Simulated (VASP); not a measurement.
# TiRh3 (Pm-3m) in VASP: a series of runs, part 2 of 2

VASP 6.6.1. The steps go on from the part before.

### Step 4. Single point, PBEsol

This run uses another cell than the first one, of 13.74 Å³/atom.

Contents of INCAR:

```
PREC = Accurate
ENCUT = 520
EDIFF = 1E-7
ISMEAR = -1
SIGMA = 0.15
LREAL = False
LASPH = True
NELM = 60
ALGO = Fast
ISIF = 2
LWAVE = False
LCHARG = True
GGA = PS
LELF = True
LVHAR = True
NBANDS = 36
```

Contents of KPOINTS:

```
Automatic mesh
0
Gamma
  12 12 12
```

Contents of POSCAR:

```
TiRh3
1.0
    3.8022578159      0.0000000000      0.0000000000
    0.0000000000      3.8022578159      0.0000000000
    0.0000000000      0.0000000000      3.8022578159
Ti Rh
1 3
Direct
    0.0000000000      0.0000000000      0.0000000000
    0.0000000000      0.5000000000      0.5000000000
    0.5000000000      0.0000000000      0.5000000000
    0.5000000000      0.5000000000      0.0000000000
```

Potentials or basis: VASP PAW PBE potentials, release 64 (Ti_sv, Rh_pv).

The run is started by

```console
$ cat potpaw_PBE.64/Ti_sv/POTCAR potpaw_PBE.64/Rh_pv/POTCAR > POTCAR
$ mpirun -np 1 vasp_std > vasp.out
```

OUTCAR:

```text
PREC = Accurate
   ENCUT = 520
   EDIFF = 1E-7
   ISMEAR = -1
   LREAL = False
   LASPH = True
   NELM = 60
   ISIF = 2
   GGA = PS

 ion  position               nearest neighbor table
   1  0.000  0.000  0.000-   2 2.69   3 2.69   4 2.69   2 2.69   3 2.69   2 2.69   4 2.69   2 2.69
                             3 2.69   4 2.69   3 2.69   4 2.69
   2  0.000  0.500  0.500-   1 2.69   3 2.69   4 2.69   1 2.69   4 2.69   1 2.69   3 2.69   1 2.69
                             3 2.69   4 2.69   4 2.69   3 2.69
   3  0.500  0.000  0.500-   1 2.69   2 2.69   4 2.69   1 2.69   4 2.69   2 2.69   4 2.69   4 2.69
                             1 2.69   2 2.69   1 2.69   2 2.69
   4  0.500  0.500  0.000-   1 2.69   2 2.69   3 2.69   2 2.69   3 2.69   1 2.69   3 2.69   3 2.69
                             1 2.69   2 2.69   2 2.69   1 2.69

  LATTYP: Found a simple cubic cell.
 ALAT       =     3.8022578159

  Lattice vectors:

 A1 = (   3.8022578159,   0.0000000000,   0.0000000000)
 A2 = (   0.0000000000,   3.8022578159,   0.0000000000)
 A3 = (   0.0000000000,   0.0000000000,   3.8022578159)

Analysis of symmetry for initial positions (statically):
=====================================================================
 Subroutine PRICEL returns:
[... 171 lines left out ...]
  free energy    TOTEN  =       -35.43592599 eV

  energy without entropy =      -35.18070653  energy(sigma->0) =      -35.30831626

 E-fermi :  11.3778     XC(G=0): -13.8668

 val. band max:       11.3541460315   @ k =   0.3333   0.3333   0.0000
 cond. band min:      11.3801293784   @ k =   0.3333   0.0833   0.0000
 fundamental gap:      0.0259833469
 Fermi energy:        11.3777851602

 k-point     1 :       0.0000    0.0000    0.0000
  band No.  band energies     occupation
      1     -45.3486      2.00000
      2     -35.1928      2.00000
      3     -35.1928      2.00000
      4     -35.1928      2.00000
      5     -34.8859      2.00000
      6     -34.8859      2.00000
[... 925 lines left out ...]
     35      14.5987      0.00000
     36      16.5076      0.00000

 [... further k-points ...]
[... 5 lines left out ...]
  --------------------------------------------------------------------------------------
  -------------------------------------------------------------------------------------
  Total       -0.0078145     -0.0078145     -0.0078145      0.0000000     -0.0000000      0.0000000
  in kB       -0.2277665     -0.2277665     -0.2277665      0.0000000     -0.0000000      0.0000000
  external PRESSURE =      -0.2277665 kB  Pullay stress =       0.0000000 kB

 VOLUME and BASIS-vectors are now :
 -----------------------------------------------------------------------------
  energy-cutoff  :      520.00
  volume of cell :       54.97
      direct lattice vectors                 reciprocal lattice vectors
     3.802257816  0.000000000  0.000000000     0.263001629  0.000000000  0.000000000
     0.000000000  3.802257816  0.000000000     0.000000000  0.263001629  0.000000000
     0.000000000  0.000000000  3.802257816     0.000000000  0.000000000  0.263001629

 POSITION                                       TOTAL-FORCE (eV/Angst)
 -----------------------------------------------------------------------------------
      0.00000      0.00000      0.00000         0.000000      0.000000      0.000000
      0.00000      1.90113      1.90113         0.000000      0.000000      0.000000
      1.90113      0.00000      1.90113         0.000000      0.000000      0.000000
      1.90113      1.90113      0.00000         0.000000      0.000000      0.000000
 -----------------------------------------------------------------------------------
    total drift:                                0.000000      0.000000      0.000000

  FREE ENERGIE OF THE ION-ELECTRON SYSTEM (eV)
  ---------------------------------------------------
  free  energy   TOTEN  =       -35.4359259934 eV

  energy  without entropy=      -35.1807065265  energy(sigma->0) =      -35.30831626
```

OSZICAR:

```text
N       E                     dE             d eps       ncg     rms          rms(c)
DAV:   1     0.753524742311E+03    0.75352E+03   -0.32923E+04  6048   0.190E+03
DAV:   2     0.474056870417E+01   -0.74878E+03   -0.73116E+03  6240   0.588E+02
DAV:   3    -0.372822100452E+02   -0.42023E+02   -0.40074E+02  7912   0.139E+02
[... 21 lines left out ...]
RMM:  25    -0.354359255088E+02   -0.31640E-06   -0.35563E-06  5814   0.480E-03    0.116E-03
RMM:  26    -0.354359256996E+02   -0.19084E-06   -0.28825E-06  6273   0.438E-03    0.211E-03
RMM:  27    -0.354359258255E+02   -0.12590E-06   -0.15782E-06  5039   0.349E-03    0.185E-03
RMM:  28    -0.354359259374E+02   -0.11192E-06   -0.13085E-06  4535   0.301E-03    0.192E-03
RMM:  29    -0.354359259934E+02   -0.55988E-07   -0.76806E-07  4653   0.279E-03
   1 F= -.35435926E+02 E0= -.35308316E+02  d E =-.255219E+00
```

stdout:

```text
POSCAR found type information on POSCAR TiRh
[... 24 lines left out ...]
 num prob  num prob  num prob  num prob  num prob  num prob  num prob  num prob  num prob  num prob  num prob  num prob  num prob  num prob  num prob  num prob  num prob  num prob  num prob  num prob  num prob  num prob  num prob  num prob  num prob  num prob  num prob  num prob  num prob  num prob  num prob  num prob  num prob  num prob  num prob  num prob  num prob  num prob  num prob  num prob  num prob  num prob  num prob  num prob  num prob  num prob  num prob  num prob  num prob  num prob  num prob  num prob  num prob  num prob  num prob  num prob  num prob  num prob  num prob  num prob  num prob  num prob  num prob  num prob  num prob  num prob  num prob  num prob  num prob  num prob  num prob  num prob  num prob  num prob  num prob  num prob  num prob  num prob  num prob  num pro
```

It took 2.1 min on 1 thread of Intel Xeon 6975P-C (Granite Rapids), shared host; peak memory 0.25 GiB.

Results:

```
Free energy            : -35.4359 eV
Pressure               : 0.0 GPa
Band gap on the k mesh : zero (an odd number of electrons rules out a gap without spin polarisation)
```

Caveat: the PAW data sets were made with another functional, which shifts forces and pressure a little.

### Step 5. Summary

| cell | smearing | further INCAR settings | gap on the mesh (eV) | pressure (GPa) |
| --- | --- | --- | --- | --- |
| a = 3.777 Å, 4 atoms | fermi-dirac 0.15 eV | ALGO = Fast; EDIFF = 1e-07; NBANDS = 36 | none | 5.4 |
| a = 3.800 Å, 4 atoms | gaussian 0.1 eV | ALGO = Fast; EDIFF = 1e-06; NBANDS = 36 | none | 0.0 |
| a = 3.802 Å, 4 atoms | fermi-dirac 0.15 eV | ALGO = Fast; EDIFF = 1e-07; NBANDS = 36 | none | 0.0 |

Alike in all rows: task single point; level PBEsol; potentials or basis VASP PAW PBE potentials, release 64 (Ti_sv, Rh_pv); no spin polarisation; k mesh 12 × 12 × 12; cutoff (eV) 520.

Caveats: the PAW data sets were made with another functional, which shifts forces and pressure a little; the cell stands under pressure (at least some runs).

Absolute energies hang on the potentials; compare differences alone.
